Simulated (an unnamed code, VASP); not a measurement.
# Cross-check of SnSe2 between VASP and the unnamed code

One calculation is typed for both programs; each brings its own data sets. How far apart do they land? Of the first pair: The structure shown is the end of the unnamed-code relaxation below.

Calculated with the unnamed code; plane waves, with VASP 6.6.1 beside it; PBE with D3(BJ).

## Step 1: Starting point

Symmetry: P-3m1, No. 164, trigonal system. The conventional cell has a = 3.955 Å, b = 3.955 Å, c = 5.765 Å, α = 90.00°, β = 90.00°, γ = 120.00°. Se has 3 Sn at 2.76 Å nearest. Nearest to Sn lie 6 Se at 2.76 Å. Farther neighbours and most contacts between anions are not listed.

## Step 2: unnamed code: relaxation, PBE with D3(BJ)

The unnamed code runs on its PAW soft_1 files.

This run makes the geometry at which the two programs are then compared.

Contents of input.yaml:

```yaml
crystal:
  lattice:
    - [3.9547842673, 0.0, 0.0]
    - [-1.9773921337, 3.4249436419, 0.0]
    - [0.0, 0.0, 5.8536442361]
  atoms:
    - { symbol: Se, position: [0.3333333333, 0.6666666667, 0.2678774057] }
    - { symbol: Se, position: [0.6666666667, 0.3333333333, 0.7321225943] }
    - { symbol: Sn, position: [0.0, 0.0, 0.0] }
kpoints:
  mp_grid: { grid: [21, 21, 10] }
hamiltonian:
  xc: pbe
  dispersion: d3bj
  pseudopotentials: { kind: paw, paw: { folder: soft_1 } }
scf:
  occupations: { method: gaussian, width: 0.02 }
output:
  forces: true
  stress: true
  eigenvalues: true
relax:
  adjacent_minimum: "off"
  f_tol: 0.001
  max_steps: 60
  cell: { stress_tol: 0.01, fix: [a, b, gamma] }
```

Command:

```bash
$ dft run input.yaml --threads 4 --pin off --max-ram 10240MiB --backend cpu --events-out ev --progress --plain --runs-dir out
```

Numbers of over 12 decimals in the logs are rounded to 6 here.

The program printed:

```text
Engine: dft, x86_64-unknown-linux-gnu
Pseudopotentials: kind: paw
Pseudopotential: Se, paw, valence charge 16, recommended cutoff 420 eV (normal), soft_1/Se.paw
Pseudopotential: Sn, paw, valence charge 14, recommended cutoff 420 eV (normal), soft_1/Sn.paw
Functional definition: PBE
  parameter kappa = 0.804
  parameter beta = 0.066725
  exchange = pbe_x(kappa = kappa, mu = beta*pi^2/3)
  correlation = pbe_c(beta = beta)
Crystal: 3 atoms, lattice volume = 79.287 Å³
Basis set: ecut = 420 eV, 1555 PW (Γ), exchange–correlation on 54×54×80 points (8 copies of the dense FFT grid, shifted against one another)
Bands: 28, of which v1, the nominal top of the filled ones, is band 23 counted from 1 (22 counted from 0)
Symmetry: 12 space group operations
Space group: P-3m1 (ITA 164), of the structure as read, at distance tolerance 4.3e-5 Å
k-points: 436 of 4410
Non-local potential: Se, projectors of the file, l = 0: 2, l = 1: 2, l = 2: 3, l = 3: 1
Non-local potential: Sn, projectors of the file, l = 0: 2, l = 1: 2, l = 2: 2, l = 3: 1
PAW form: soft (Blöchl's): semilocal exchange-correlation on the pseudo side does not see the compensation charge
PAW one-centre angular grid: Se, 590 points (default); XC on 64 Gauss nodes
PAW one-centre angular grid: Sn, 590 points (default); XC on 64 Gauss nodes
Initial density: superposition of atomic densities (chi_scale 0.1, normalization cell, long waves kept (reshape's long-wave potential 0.07 eV rms))
Initial wavefunctions: pseudopotential atomic-orbital guess
Functional: x = pbe(κ = 0.804, μ = 0.219515), c = pbe(β = 0.066725)
SCF iter   1: F=—  HF=-16964.804582 eV  |F-HF|=—  |Δ(HF+E_count)|=         —  Δρ=3.08e-2  dr2=1.33e0  ethr=3.10e-3  ⟨swp⟩=7.1  Hψ=55453  notcnv=0
preconditioner: auto → Kerker (q_TF=auto, 2.492 Å⁻¹)  [metal: Δε(μ)=0.014 eV  Ē_g=9.547 eV  σ=0.020 eV  W_gap=0.37  n_scr=22 (ndim 8)  ℏωp=16.7 eV  f_vac=0.023  D(μ)=0.36/eV (n_scr^D=0)]
SCF iter   2: F=—  HF=-16964.606100 eV  |F-HF|=—  |Δ(HF+E_count)|=   1.98e-1  Δρ=1.83e-2  dr2=5.47e-1  ethr=2.88e-3  ⟨swp⟩=2.0  Hψ=17439  notcnv=0  defer=432
preconditioner: auto → Resta (q_TF=auto, 2.492 Å⁻¹)  ε∞=4.0  [insulator: Δε(μ)=0.066 eV  Ē_g=9.598 eV  σ=0.020 eV  W_gap=0.90  n_scr=22 (ndim 8)  ℏωp=16.7 eV  f_vac=0.022  D(μ)=0.06/eV (n_scr^D=0)  ε∞_Penn≈4.0]
SCF iter   3: F=—  HF=-16964.477323 eV  |F-HF|=—  |Δ(HF+E_count)|=   1.29e-1  Δρ=3.33e-3  dr2=1.66e-2  ethr=1.19e-3  ⟨swp⟩=2.4  Hψ=15966  notcnv=0  defer=432
SCF iter   4: F=—  HF=-16964.475282 eV  |F-HF|=—  |Δ(HF+E_count)|=   2.04e-3  Δρ=1.56e-3  dr2=3.25e-3  ethr=3.60e-5  ⟨swp⟩=3.0  Hψ=26622  notcnv=0  defer=433
SCF iter   5: F=—  HF=-16964.476066 eV  |F-HF|=—  |Δ(HF+E_count)|=   7.83e-4  Δρ=5.27e-4  dr2=3.23e-4  ethr=7.07e-6  ⟨swp⟩=2.0  Hψ=23578  notcnv=0  defer=433
SCF iter   6: F=—  HF=-16964.476296 eV  |F-HF|=—  |Δ(HF+E_count)|=   2.30e-4  Δρ=2.18e-4  dr2=3.84e-5  ethr=7.03e-7  ⟨swp⟩=2.0  Hψ=22239  notcnv=0  defer=433
SCF iter   7: F=—  HF=-16964.476371 eV  |F-HF|=—  |Δ(HF+E_count)|=   7.48e-5  Δρ=4.32e-5  dr2=2.27e-6  ethr=8.34e-8  ⟨swp⟩=2.0  Hψ=15574  notcnv=0  defer=433
SCF iter   8: F=—  HF=-16964.476374 eV  |F-HF|=—  |Δ(HF+E_count)|=   3.74e-6  Δρ=1.41e-5  dr2=2.03e-7  ethr=4.92e-9  ⟨swp⟩=2.0  Hψ=15191  notcnv=0  defer=433
SCF iter   9: F=-16964.476375 eV  HF=-16964.476375 eV  |F-HF|=1.63e-8  |Δ(HF+E_count)|=   6.59e-7  Δρ=3.91e-6  dr2=1.34e-8  ethr=2.17e-10  ⟨swp⟩=11.0  Hψ=61384  notcnv=0
SCF 1 converged in 9 iterations: F = -16964.476375 eV  dr2 = 1.34e-8
  greatest PAW one-centre occupation: 1.000 electrons in one spin orbital (limit 2), on the Se atom at site 1 (counted from 0), in its partial waves of l = 2
relax step   1: F+E_penalty+E_count = -16964.47637509 eV  Δ(F+E_penalty+E_count) = +0.000e0 eV  max|allowed force component| = 8.209e-2 eV/Å  Δτ_max = 0.0000 Å  P = -2.431 GPa  Ω = 79.287 Å³  fix = [a, b, gamma]  reactions: a -3.218, b -3.218 GPa  (9 SCF iters, dr2 threshold 1.00e-7 eV, accepted)
[...]
relax step   4: F+E_penalty+E_count = -16964.47872124 eV  Δ(F+E_penalty+E_count) = -7.428e-4 eV  max|allowed force component| = 9.724e-3 eV/Å  Δτ_max = 0.0094 Å  P = -1.868 GPa  Ω = 78.284 Å³  energy of the carried Pulay correction = +6.303e-5 eV  fix = [a, b, gamma]  reactions: a -2.795, b -2.795 GPa  (5 SCF iters, dr2 threshold 2.39e-7 eV, accepted)
[...]
relax step   5: F+E_penalty+E_count = -16964.47878589 eV  Δ(F+E_penalty+E_count) = -6.465e-5 eV  max|allowed force component| = 1.481e-3 eV/Å  Δτ_max = 0.0044 Å  P = -1.836 GPa  Ω = 78.087 Å³  energy of the carried Pulay correction = +7.551e-5 eV  fix = [a, b, gamma]  reactions: a -2.758, b -2.758 GPa  (6 SCF iters, dr2 threshold 5.91e-9 eV, accepted)
[...]
relax step   6: F+E_penalty+E_count = -16964.47878590 eV  Δ(F+E_penalty+E_count) = -8.775e-9 eV  max|allowed force component| = 3.003e-6 eV/Å  Δτ_max = 0.0001 Å  P = -1.842 GPa  Ω = 78.091 Å³  energy of the carried Pulay correction = +7.523e-5 eV  fix = [a, b, gamma]  reactions: a -2.763, b -2.763 GPa  (5 SCF iters, dr2 threshold 1.37e-10 eV, accepted)
[...]
relax step   7: F+E_penalty+E_count = -16964.47870894 eV  Δ(F+E_penalty+E_count) = +7.695e-5 eV  max|allowed force component| = 3.055e-5 eV/Å  Δτ_max = 0.0000 Å  P = -1.841 GPa  Ω = 78.091 Å³  fix = [a, b, gamma]  reactions: a -2.762, b -2.762 GPa  stress off target by 3.03e-4 GPa on what of the cell is left free  SCF on the basis re-selected at this cell (its energy is not comparable with the rows above)  (6 SCF iters)
basis re-selected at this cell: Δ(F+E_penalty+E_count) = +7.695e-5 eV, ΔP = +0.000 GPa vs the last step (what re-selecting the basis moved, of the pressure what is left beyond the Pulay correction that the steps carried, after the strain that the cell walked since its last selection, with what the two solves' SCF thresholds leave and, on support functions, any second-order correction that the steps lacked; it is no m [...]
SCF converged after 6 iterations
Free energy (F): -16964.478709 eV
Harris-Foulkes:  -16964.478709 eV  (|F-HF|=3.64e-12)
Internal energy: -16964.478698 eV  (E = F + TS)
E sigma→0 (E₀):  -16964.478703 eV
Entropy (-TS):   -0.000011 eV (-0.004 meV/atom)
Fermi energy:    8.225637 eV
--- Per-component energies (eV) ---
  E_band       = -872.121677
  E_kinetic    = 388.357417
  E_local      = -6447.200300  (includes V_loc(G=0)·N_el)
  E_nonlocal   = -563.519418
  E_hartree    = 3356.423774
  E_xc         = -294.919853
  E_vxc        = -259.627016  (∫ρ·V_xc dr)
  E_paw        = -8631.599454  (= ΣΔE_a)
  E_vpaw       = -702.979440  (= ΣTr[D̂ρ^β])
  E_aug_tail   = -0.000473  (compensation charges beyond the density's cutoff)
  E_ewald      = -4770.946630
  E_disp       = -1.073762  (pairwise vdW)
  E_smearing   = -0.000011  (= −TS)
  E_closure    = 0.000000  (closes the sum)
  Σ components = -16964.478709   (vs F -16964.478709, Δ=0.00e0)
--- Forces (eV/Å), atoms counted from 1 ---
  atom   1  Se     0.00000000    -0.00000000     0.00003055
  atom   2  Se    -0.00000000     0.00000000    -0.00003055
  atom   3  Sn    -0.00000000    -0.00000000     0.00000000
  max |Σ_I F_I| component: 2.63e-30 eV/Å
--- Stress (GPa, compression-positive) ---
       -2.762400       0.000000       0.000000
        0.000000      -2.762400       0.000000
        0.000000       0.000000       0.000303
  P = ⅓ Tr σ = -1.8415 GPa (-18.415 kbar)
--- Band table (eV; the first three rows and the last of 436) ---
  k-point 0: bands = [... 19 lower, 7.0248, 7.1049, 7.1049, 8.1245, 8.2222, 10.5627, 12.2087, 12.2087, ... 1 higher]
  k-point 1: bands = [... 19 lower, 6.9668, 7.1756, 7.1756, 7.5821, 8.7093, 10.5607, 12.1532, 12.1532, ... 1 higher]
  k-point 2: bands = [... 19 lower, 6.8983, 6.9697, 7.2778, 7.2778, 9.1720, 10.5478, 12.0137, 12.0137, ... 1 higher]
  k-point 435: bands = [... 19 lower, 3.6577, 4.1688, 7.8091, 7.8091, 10.2083, 12.2869, 12.2869, 13.4894, ... 1 higher]
--- Relaxed structure (6 steps of the walk, 5 accepted, 1 SCFs on fresh bases) ---
  F+E_penalty+E_count = -16964.47870894 eV   max|allowed force component| = 3.055e-5 eV/Å   (the final SCF, on the basis selected at the relaxed cell)
  cell:  # Å, volume = 78.0911 Å³
    - [3.954784, 2.886757026405649e-11, 0]
    - [-1.977392, 3.424944, 0]
    - [0, 0, 5.765343]
  atoms:
    - { symbol: Se, position: [0.333333, 0.666667, 0.269742] }
    - { symbol: Se, position: [0.666667, 0.333333, 0.730258] }
    - { symbol: Sn, position: [0, 0, 0] }
```

Elapsed: 68 s, on 4 threads of Intel Xeon Platinum 8375C at 2.90GHz (Ice Lake), shared host; peak memory 1 GiB.

Reading the cycles: dr2 is the Hartree energy of the density residual (eV), the measure of convergence; HF is the Harris–Foulkes estimate of the energy, which meets the free energy F at convergence.

## Step 3: VASP: single point, PBE with D3(BJ), cell relaxed in part, pair 1

The same cell, functional, mesh and smearing now go to VASP, with its own data sets.

Lines of VASP's logs that name or quote its potential files are left out.

Contents of INCAR:

```
SYSTEM = SnSe2
PREC = Accurate
ENCUT = 500
EDIFF = 1E-06
NELM = 120
ISMEAR = 0
SIGMA = 0.02
LREAL = .FALSE.
ALGO = Normal
GGA = PE
IVDW = 12
NBANDS = 19
LORBIT = 11
LWAVE = .FALSE.
LCHARG = .FALSE.
ISIF = 2
LASPH = .TRUE.
GGA_COMPAT = .FALSE.
KPAR = 2
```

Contents of POSCAR:

```
SnSe2
1.0
    3.9547842673      0.0000000000      0.0000000000
   -1.9773921337      3.4249436419      0.0000000000
    0.0000000000      0.0000000000      5.7653429489
Se Sn
2 1
Direct
    0.3333333333      0.6666666667      0.2697422381
    0.6666666667      0.3333333333      0.7302577619
    0.0000000000      0.0000000000      0.0000000000
```

Contents of KPOINTS:

```
Automatic mesh
0
Gamma
21 21 10
0 0 0
```

The projector-augmented-wave data sets are Se and Sn_d (PBE family, release 64).

Command:

```bash
$ mpirun -np 2 vasp_std
```

The program printed:

```text
[banner, memory and clock lines left out]
running    2 mpi-ranks, on    1 nodes
 distrk:  each k-point on    1 cores,    2 groups
 distr:  one band on    1 cores,    1 groups

 POSCAR found type information on POSCAR SeSn
 POSCAR found :  2 types and       3 ions
 LDA part: xc-table for (Slater+PW92), standard interpolation
 POSCAR, INCAR and KPOINTS ok, starting setup
 FFT: planning ... GRIDC
 FFT: planning ... GRID_SOFT
 FFT: planning ... GRID
 WAVECAR not read
 entering main loop
       N       E                     dE             d eps       ncg     rms          rms(c)
DAV:   1     0.197596157142E+03    0.19760E+03   -0.12026E+04 16835   0.151E+03
DAV:   2     0.103820509764E+02   -0.18721E+03   -0.18129E+03 17578   0.377E+02
DAV:   3    -0.112591589242E+02   -0.21641E+02   -0.21058E+02 20409   0.114E+02
DAV:   4    -0.120200349008E+02   -0.76088E+00   -0.75918E+00 19587   0.222E+01
DAV:   5    -0.120375847334E+02   -0.17550E-01   -0.17548E-01 22560   0.358E+00    0.469E+00
DAV:   6    -0.117934443027E+02    0.24414E+00   -0.56915E-01 24330   0.752E+00    0.302E+00
DAV:   7    -0.117832456462E+02    0.10199E-01   -0.14010E-01 18607   0.226E+00    0.107E+00
DAV:   8    -0.117838481087E+02   -0.60246E-03   -0.10806E-02 18876   0.984E-01    0.261E-01
DAV:   9    -0.117844148683E+02   -0.56676E-03   -0.15252E-03 18434   0.311E-01    0.813E-02
DAV:  10    -0.117844389038E+02   -0.24035E-04   -0.14692E-04 20311   0.815E-02    0.287E-02
DAV:  11    -0.117844695984E+02   -0.30695E-04   -0.46534E-05 17366   0.422E-02    0.120E-02
DAV:  12    -0.117844695769E+02    0.21567E-07   -0.29221E-06 19451   0.116E-02
   1 F= -.12857957E+02 E0= -.12857951E+02  d E =-.127928E-04
```

Parts of OUTCAR (step 3):

```text
ion  position               nearest neighbor table
   1  0.333  0.667  0.270-   3 2.76   3 2.76   3 2.76
   2  0.667  0.333  0.730-   3 2.76   3 2.76   3 2.76
   3  0.000  0.000  0.000-   1 2.76   2 2.76   1 2.76   2 2.76   2 2.76   1 2.76

  LATTYP: Found a hexagonal cell.
 ALAT       =     3.9547842673
 C/A-ratio  =     1.4578147781

 Subroutine GETGRP returns: Found 12 space group operations
 (whereof 12 operations were pure point group operations)

The static configuration has the point symmetry D_3d.

 Found    436 irreducible k-points:

   k-points           NKPTS =    436   k-points in BZ     NKDIM =    436   number of bands    NBANDS=     19

   dimension x,y,z NGX =    30 NGY =   30 NGZ =   42
   dimension x,y,z NGXF=    60 NGYF=   60 NGZF=   84

   ENCUT  =  500.0 eV  36.75 Ry    6.06 a.u.   7.21  7.21 10.51*2*pi/ulx,y,z

   NELECT =      26.0000    total number of electrons

 k-points in reciprocal lattice and weights: Automatic mesh
   0.00000000  0.00000000  0.00000000       0.000
   0.04761905 -0.00000000  0.00000000       0.001
   0.09523810 -0.00000000  0.00000000       0.001
   0.14285714  0.00000000  0.00000000       0.001
   0.19047619 -0.00000000  0.00000000       0.001
   0.23809524  0.00000000  0.00000000       0.001
   0.28571429 -0.00000000  0.00000000       0.001
   0.33333333  0.00000000  0.00000000       0.001
   0.38095238 -0.00000000  0.00000000       0.001
[...]
0.33333333  0.28571429  0.50000000       0.003
   0.33333333  0.33333333  0.50000000       0.000

 average (electrostatic) potential at core
       1 -53.4623       2 -53.4623       3-102.7426

 E-fermi :   4.5620

 k-point     1 :       0.0000    0.0000    0.0000
  band No.  band energies     occupation
    ...
     10       3.3575      2.00000
     11       3.4392      2.00000
     12       3.4392      2.00000
     13       4.4642      2.00000
     14       4.5519      1.52645
     15       6.8888      0.00000
     16       8.5382      0.00000
     17       8.5382      0.00000
     18      12.6710      0.00000
     19      13.0134      0.00000

 k-point     2 :       0.0476   -0.0000    0.0000
  band No.  band energies     occupation
    ...
      9       2.9392      2.00000
     10       3.1494      2.00000
     11       3.3945      2.00000
     12       3.6120      2.00000
     13       4.4993      1.99999
     14       4.8539      0.00000
     15       7.0043      0.00000
     16       8.4445      0.00000
     17       8.5683      0.00000
     18      12.5597      0.00000
    ...

 k-point     3 :       0.0952   -0.0000    0.0000
  band No.  band energies     occupation
    ...
      9       2.3144      2.00000
     10       2.8856      2.00000
     11       3.0897      2.00000
     12       3.7736      2.00000
     13       4.5302      1.97535
     14       5.3856      0.00000
     15       7.2964      0.00000
     16       8.2507      0.00000
     17       8.6516      0.00000
     18      11.9402      0.00000
    ...

 Edisp (eV)   -1.07349

  Total      -1.31549    -1.31549     0.02954     0.00000     0.00000    -0.00000
  in kB     -26.98964   -26.98964     0.60601     0.00000     0.00000    -0.00000
  external pressure =      -17.79 kB  Pullay stress =        0.00 kB

  energy-cutoff  :      500.00
  volume of cell :       78.09
      direct lattice vectors                 reciprocal lattice vectors
     3.954784267  0.000000000  0.000000000     0.252858293  0.145987804  0.000000000
    -1.977392134  3.424943642  0.000000000     0.000000000  0.291975607  0.000000000
     0.000000000  0.000000000  5.765342949     0.000000000  0.000000000  0.173450220

 POSITION                                       TOTAL-FORCE (eV/Angst)
 -----------------------------------------------------------------------------------
     -0.00000      2.28330      1.55516        -0.000000      0.000000      0.011926
      1.97739      1.14165      4.21019         0.000000     -0.000000     -0.011926
      0.00000      0.00000      0.00000        -0.000000      0.000000      0.000000
 -----------------------------------------------------------------------------------
    total drift:                                0.000000      0.000000     -0.000000

  FREE ENERGIE OF THE ION-ELECTRON SYSTEM (eV)
  ---------------------------------------------------
  free  energy   TOTEN  =       -12.8579570497 eV

  energy  without entropy=      -12.8579442569  energy(sigma->0) =      -12.85795065

 total charge
# of ion       s       p       d       tot
------------------------------------------
    1        1.488   2.281   0.026   3.795
    2        1.488   2.281   0.026   3.795
    3        1.078   0.967  10.073  12.119
--------------------------------------------------
tot          4.055   5.529  10.125  19.709

[... 3 further parts left out ...]
```

The run ends at a pressure of -1.78 GPa, with forces up to 0.012 eV/Å.

## Step 4: Differences

Known differences besides the potentials themselves: the data sets hold 46 valence electrons in the unnamed code (on its PAW soft_1 files) and 26 in VASP; the cutoff is 420 eV in the unnamed code and 500 eV in VASP; the unnamed code's pressure holds a Pulay correction, VASP's none. Total energies have different zeros and are not compared.

The two programs side by side:

```
      quantity  unnamed  VASP  difference
pressure (GPa)   -1.84  -1.78       -0.06
```

The largest component of a force difference here is 12 meV/Å.

## Step 5: unnamed code: relaxation, PBE with D3(BJ)

The two programs are compared at the cell with which this relaxation starts, whose forces are those of its first step. The cell compared in this pair holds 77.47 Å³, against 78.09 Å³ for the pair before.

The structure compared here is the start of the unnamed-code relaxation; VASP solves that cell, so the two are compared at the walk's first step.

input.yaml, the sections that differ from step 2:

```yaml
crystal:
  lattice:
    - [3.839596376, 0.0, 0.0]
    - [-1.919798188, 3.3251880019, 0.0]
    - [0.0, 0.0, 6.0678681448]
  atoms:
    - { symbol: Se, position: [0.3333333333, 0.6666666667, 0.2652777446] }
    - { symbol: Se, position: [0.6666666667, 0.3333333333, 0.7347222554] }
    - { symbol: Sn, position: [0.0, 0.0, 0.0] }
relax:
  adjacent_minimum: "off"
  f_tol: 0.001
  max_steps: 60
  cell: { stress_tol: 0.01, fix: [c, angles] }
# kpoints, hamiltonian, scf, output: as in step 2
```

Command:

```bash
$ dft run input.yaml --threads 4 --pin off --max-ram 10240MiB --backend cpu --events-out ev --progress --plain --runs-dir out
```

The program printed:

```text
[...]
--- Relaxed structure (4 steps of the walk, 3 accepted, 1 SCFs on fresh bases) ---
[...]
cell:  # Å, volume = 77.2807 Å³
    - [3.834883, -2.243612477520598e-19, 0]
    - [-1.917441, 3.321106, 0]
    - [0, 0, 6.0678681448]
  atoms:
    - { symbol: Se, position: [0.333333, 0.666667, 0.263155] }
    - { symbol: Se, position: [0.666667, 0.333333, 0.736845] }
    - { symbol: Sn, position: [0, 0, 0] }
[key lines of the parts left out:]
SCF converged after 6 iterations
Free energy (F): -16964.520047 eV
Fermi energy:    8.226801 eV
P = ⅓ Tr σ = -0.0886 GPa (-0.886 kbar)
```

Run time: 2.4 min. Hardware: 4 threads of Intel Xeon Platinum 8375C at 2.90GHz (Ice Lake), shared host; peak memory 1.9 GiB.

(Part 1 of 2 ends here.)

[Lines on the potential files, build, host, timing and source positions are cut from VASP's logs without a mark.]

[Logs are printed without paths, hosts, clocks, repeated set-up lines and the standing remarks that a program may print on its own settings, such as how far it seeks lower states.]

[Hosts, paths, dates, database ids (printed as entryN), source tags and the programs' standing remarks are cut or masked in the printed files.]

[VASP runs that did not converge can be left out without a line of their own.]
